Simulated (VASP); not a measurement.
# InPt3 (Pm-3m) in VASP: notebook

InPt3 is run at these levels: PBEsol; tasks: electric field gradients.

Everything below comes from runs of VASP 6.6.1. Logs are shortened: lines on timing, memory, paths and dates and some standing lists are left out, and cuts for length are marked.

## (1) The cell of the first run

Symmetry: Pm-3m, No. 221, cubic system. Conventional cell: a = 3.907 Å, b = 3.907 Å, c = 3.907 Å, α = 90.00°, β = 90.00°, γ = 90.00°. Within 3.6 Å of In (site symmetry m-3m) lie 12 Pt at 2.76 Å. Within 3.6 Å of Pt (site symmetry 4/mmm) lie 4 In at 2.76 Å and 8 Pt at 2.76 Å.

## (2) Electric field gradients, PBEsol (14.91 Å³/atom)

Input file INCAR:

```
SYSTEM = InPt3
ALGO     = Normal         ! electronic algorithm
EDIFF    = 1E-8           ! SCF threshold, eV
ENCUT    = 520            ! plane-wave cutoff, eV
GGA      = PS             ! functional
ISIF     = 2              ! what is computed and relaxed
ISMEAR   = -1             ! smearing method
LASPH    = .True.         ! aspherical terms in the spheres
LCHARG   = .False.        ! write CHGCAR
LEFG     = .True.       
LREAL    = .False.        ! projectors in reciprocal space
LWAVE    = .False.        ! write WAVECAR
NBANDS   = 30             ! bands
NELM     = 100            ! most SCF steps
PREC     = Accurate       ! precision mode
SIGMA    = 0.05           ! smearing width, eV
```

Input file KPOINTS:

```
k-points
0
Gamma
  10 10 10
  0 0 0
```

Input file POSCAR:

```
InPt3
1.0
    3.9065894016      0.0000000000      0.0000000000
    0.0000000000      3.9065894016      0.0000000000
    0.0000000000      0.0000000000      3.9065894016
In Pt
1 3
Direct
    0.0000000000      0.0000000000      0.0000000000
    0.5000000000      0.5000000000      0.0000000000
    0.0000000000      0.5000000000      0.5000000000
    0.5000000000      0.0000000000      0.5000000000
```

Potentials or basis: VASP PAW PBE potentials, release 64 (In_d, Pt).

Launch:

```console
$ cat potpaw_PBE.64/In_d/POTCAR potpaw_PBE.64/Pt/POTCAR > POTCAR
$ mpirun -np 1 vasp_std > vasp.out
```

OUTCAR:

```text
SYSTEM = InPt3
   EDIFF = 1E-8
   ENCUT = 520
   GGA = PS
   ISIF = 2
   ISMEAR = -1
   LASPH = .True.
   LREAL = .False.
   NELM = 100
   PREC = Accurate

 ion  position               nearest neighbor table
   1  0.000  0.000  0.000-   2 2.76   3 2.76   4 2.76   3 2.76   4 2.76   2 2.76   3 2.76   3 2.76
                             2 2.76   4 2.76   4 2.76   2 2.76
   2  0.500  0.500  0.000-   1 2.76   3 2.76   4 2.76   3 2.76   4 2.76   1 2.76   4 2.76   4 2.76
                             1 2.76   3 2.76   3 2.76   1 2.76
   3  0.000  0.500  0.500-   1 2.76   2 2.76   4 2.76   1 2.76   2 2.76   1 2.76   4 2.76   1 2.76
                             2 2.76   4 2.76   2 2.76   4 2.76
   4  0.500  0.000  0.500-   1 2.76   2 2.76   3 2.76   1 2.76   2 2.76   2 2.76   3 2.76   2 2.76
                             1 2.76   3 2.76   1 2.76   3 2.76

  LATTYP: Found a simple cubic cell.
 ALAT       =     3.9065894016

  Lattice vectors:

 A1 = (   3.9065894016,   0.0000000000,   0.0000000000)
 A2 = (   0.0000000000,   3.9065894016,   0.0000000000)
 A3 = (   0.0000000000,   0.0000000000,   3.9065894016)

Analysis of symmetry for initial positions (statically):
=====================================================================
 Subroutine PRICEL returns:
 Original cell was already a primitive cell.

 Routine SETGRP: Setting up the symmetry group for a
 simple cubic supercell.

 Subroutine GETGRP returns: Found 48 space group operations
 (whereof 48 operations were pure point group operations)
 out of a pool of 48 trial point group operations.

The static configuration has the point symmetry O_h .

Analysis of symmetry for dynamics (positions and initial velocities):
=====================================================================
 Subroutine PRICEL returns:
 Original cell was already a primitive cell.

 Routine SETGRP: Setting up the symmetry group for a
 simple cubic supercell.

 Subroutine GETGRP returns: Found 48 space group operations
 (whereof 48 operations were pure point group operations)
 out of a pool of 48 trial point group operations.

The dynamic configuration has the point symmetry O_h .

 Subroutine INISYM returns: Found 48 space group operations
 (whereof 48 operations are pure point group operations),
 and found     1 'primitive' translations

----------------------------------------------------------------------------------------

                                     Primitive cell

  volume of cell :      59.6202

  direct lattice vectors                    reciprocal lattice vectors
     3.906589402  0.000000000  0.000000000     0.255977759  0.000000000  0.000000000
     0.000000000  3.906589402  0.000000000     0.000000000  0.255977759  0.000000000
     0.000000000  0.000000000  3.906589402     0.000000000  0.000000000  0.255977759

  length of vectors
     3.906589402  3.906589402  3.906589402     0.255977759  0.255977759  0.255977759

  position of ions in fractional coordinates (direct lattice)
     0.000000000  0.000000000  0.000000000
     0.500000000  0.500000000  0.000000000
     0.000000000  0.500000000  0.500000000
     0.500000000  0.000000000  0.500000000

  ion indices of the primitive-cell ions
   primitive index   ion index
                 1           1
                 2           2
                 3           3
                 4           4

----------------------------------------------------------------------------------------

 KPOINTS: k-points

Automatic generation of k-mesh.
 Grid dimensions read from file:
 generate k-points for:   10   10   10

 Generating k-lattice:

  Cartesian coordinates                     Fractional coordinates (reciprocal lattice)
     0.025597776  0.000000000  0.000000000     0.100000000  0.000000000  0.000000000
     0.000000000  0.025597776  0.000000000     0.000000000  0.100000000  0.000000000
[... 45 lines left out ...]
   ions per type =               1   3
   NGX,Y,Z   is equivalent  to a cutoff of  12.77, 12.77, 12.77 a.u.
   NGXF,Y,Z  is equivalent  to a cutoff of  25.53, 25.53, 25.53 a.u.
 SYSTEM =  InPt3
   PREC   = accura    normal or accurate (medium, high low for compatibility)
   ISTART =      0    job   : 0-new  1-cont  2-samecut
   ICHARG =      2    charge: 1-file 2-atom 10-const
   ISPIN  =      1    spin polarized calculation?
   LNONCOLLINEAR =      F non collinear calculations
   LSORBIT =      F    spin-orbit coupling
   LASPH  =      T    aspherical Exc in radial PAW
   ENCUT  =  520.0 eV  38.22 Ry    6.18 a.u.   7.26  7.26  7.26*2*pi/ulx,y,z
   NELM   =    100;   NELMIN=  2; NELMDL= -5     # of ELM steps
   EDIFF  = 0.1E-07   stopping-criterion for ELM
   LREAL  =      F    real-space projection
   EDIFFG = 0.1E-06   stopping-criterion for IOM
   NSW    =      0    number of steps for IOM
   IBRION =     -1    ionic relax: 0-MD 1-quasi-New 2-CG
   NFREE  =      0    steps in history (QN), initial steepest desc. (CG)
   ISIF   =      2    stress and relaxation
   ISYM   =      2    0-nonsym 1-usesym 2-fastsym
   POTIM  = 0.5000    time-step for ionic-motion
   TEBEG  =    0.0;   TEEND  =   0.0 temperature during run
   PSTRESS=    0.0 pullay stress
   NELECT =      43.0000    total number of electrons
   NUPDOWN=      -1.0000    fix difference up-down
   EMIN   =  10.00;   EMAX   =-10.00  energy-range for DOS
   EFERMI =   0.00;   METHOD = LEGACY
   ISMEAR =    -1;   SIGMA  =   0.05  broadening in eV -4-tet -1-fermi 0-gaus
   EFERMI_NEDOS =   21; number of points for ismear=-14 and -15
   IALGO  =     38    algorithm
   IMIX   =      4    mixing-type and parameters
     AMIX     =   0.40;   BMIX     =  1.00
     AMIX_MAG =   1.60;   BMIX_MAG =  1.00
  volume/ion in A,a.u.               =      14.91       100.58
  Fermi-wavevector in a.u.,A,eV,Ry     =   1.468137  2.774376 29.326350  2.155426
  Thomas-Fermi vector in A             =   2.583671
   LORBIT       =      0    0 simple, 1 ext, 2 COOP (PROOUT), +10 PAW based schemes
   GGA     = PS    functional components
   LHFCALC =     F    Hartree Fock is set to
   AEXX    =    0.0000 exact exchange contribution
   IVDW    =     0    specifies the selected vdW correction
   LEPSILON=     F    determine dielectric tensor
   LRPA    =     F    only Hartree local field effects (RPA)
 non-spin polarized calculation
  energy-cutoff  :      520.00
  volume of cell :       59.62
 maximum number of plane-waves:      1640
 NGX is ok and might be reduce to    30
   NGX = 15   NGY = 15   NGZ = 15

 number of electron      43.0000001 magnetization

 Free energy of the ion-electron system (eV)
  ---------------------------------------------------
  ext. energy  EPLUGINS =         0.00000000
  ---------------------------------------------------
  free energy    TOTEN  =       -25.16719452 eV

  energy without entropy =      -25.14619011  energy(sigma->0) =      -25.15669232

 E-fermi :  12.1611     XC(G=0): -13.6019

 val. band max:       12.1554943813   @ k =   0.2000   0.1000   0.1000
 cond. band min:      12.1634219066   @ k =   0.2000   0.2000   0.0000
 fundamental gap:      0.0079275253
 Fermi energy:        12.1610606123

 k-point     1 :       0.0000    0.0000    0.0000
  band No.  band energies     occupation
      1      -2.3344      2.00000
      2      -2.3344      2.00000
      3      -2.2496      2.00000
      4      -2.2496      2.00000
      5      -2.2496      2.00000
      6       0.8575      2.00000
[... 781 lines left out ...]
     29      22.5380      0.00000
     30      23.1203      0.00000

 [... further k-points ...]

------------------------ aborting loop because EDIFF is reached ----------------------------------------

  FORCE on cell =-STRESS in cart. coord.  units (eV):
  Direction    XX          YY          ZZ          XY          YZ          ZX
  --------------------------------------------------------------------------------------
  -------------------------------------------------------------------------------------
  Total        6.6164022      6.6164022      6.6164022     -0.0000000      0.0000000      0.0000000
  in kB      177.8030376    177.8030376    177.8030376     -0.0000000      0.0000000      0.0000000
  external PRESSURE =     177.8030376 kB  Pullay stress =       0.0000000 kB

 VOLUME and BASIS-vectors are now :
 -----------------------------------------------------------------------------
  energy-cutoff  :      520.00
  volume of cell :       59.62
      direct lattice vectors                 reciprocal lattice vectors
     3.906589402  0.000000000  0.000000000     0.255977759  0.000000000  0.000000000
     0.000000000  3.906589402  0.000000000     0.000000000  0.255977759  0.000000000
     0.000000000  0.000000000  3.906589402     0.000000000  0.000000000  0.255977759

 POSITION                                       TOTAL-FORCE (eV/Angst)
 -----------------------------------------------------------------------------------
      0.00000      0.00000      0.00000         0.000000      0.000000      0.000000
      1.95329      1.95329      0.00000         0.000000      0.000000      0.000000
      0.00000      1.95329      1.95329         0.000000      0.000000      0.000000
      1.95329      0.00000      1.95329         0.000000      0.000000      0.000000
 -----------------------------------------------------------------------------------
    total drift:                                0.000000      0.000000     -0.000000

  FREE ENERGIE OF THE ION-ELECTRON SYSTEM (eV)
  ---------------------------------------------------
  free  energy   TOTEN  =       -25.1671945249 eV

  energy  without entropy=      -25.1461901128  energy(sigma->0) =      -25.15669232

 Electric field gradients (V/A^2)
---------------------------------------------------------------------
 ion       V_xx      V_yy      V_zz      V_xy      V_xz      V_yz
---------------------------------------------------------------------
   1      -0.000     0.000     0.000    -0.000    -0.000    -0.000
   2      53.301    53.301  -106.602     0.000     0.000     0.000
   3    -106.602    53.301    53.301    -0.000     0.000    -0.000
   4      53.301  -106.602    53.301    -0.000     0.000    -0.000
---------------------------------------------------------------------

 Electric field gradients after diagonalization (V/A^2)
 (convention: |V_zz| > |V_xx| > |V_yy|)
----------------------------------------------------------------------
 ion       V_xx      V_yy      V_zz     asymmetry (V_yy - V_xx)/ V_zz
----------------------------------------------------------------------
   1      -0.000     0.000     0.000       0.136
   2      53.301    53.301  -106.602       0.000
   3      53.301    53.301  -106.602       0.000
   4      53.301    53.301  -106.602       0.000
----------------------------------------------------------------------

           NMR quadrupolar parameters

 Cq : quadrupolar parameter    Cq=e*Q*V_zz/h
 eta: asymmetry parameters     (V_yy - V_xx)/ V_zz
 Q  : nuclear electric quadrupole moment in mb (millibarn)
----------------------------------------------------------------------
 ion       Cq(MHz)       eta       Q (mb)
----------------------------------------------------------------------
   1       0.000       0.136       1.000
   2      -0.258       0.000       1.000
   3      -0.258       0.000       1.000
   4      -0.258       0.000       1.000
----------------------------------------------------------------------
```

Wall time 2.9 min (1 thread of Intel Xeon 8259CL, shared host); peak memory 0.23 GiB.

Results:

- Free energy: -25.1672 eV
- Pressure: 17.8 GPa
- Band gap on the k mesh: zero (an odd number of electrons rules out a gap without spin polarisation)
- Largest electric field gradient by atom: In -0.0; Pt -106.6 V/Å²

Electric field gradients, principal values (V/Å²):
| atom | least | middle | greatest (by size) |
| --- | --- | --- | --- |
| 1 In | 0.000 | 0.000 | 0.000 |
| 2 Pt | 53.301 | 53.301 | -106.602 |
| 3 Pt | 53.301 | 53.301 | -106.602 |
| 4 Pt | 53.301 | 53.301 | -106.602 |

Caveat: the cell stands under pressure; without QUAD_EFG the Cq values of the log hold for a quadrupole moment of 1 mb, not for the nuclei; the PAW data sets were made with another functional, which shifts forces and pressure a little; spin-orbit coupling is left out, which moves the levels of the heavy elements.

(Continued in part 2 of 2.)
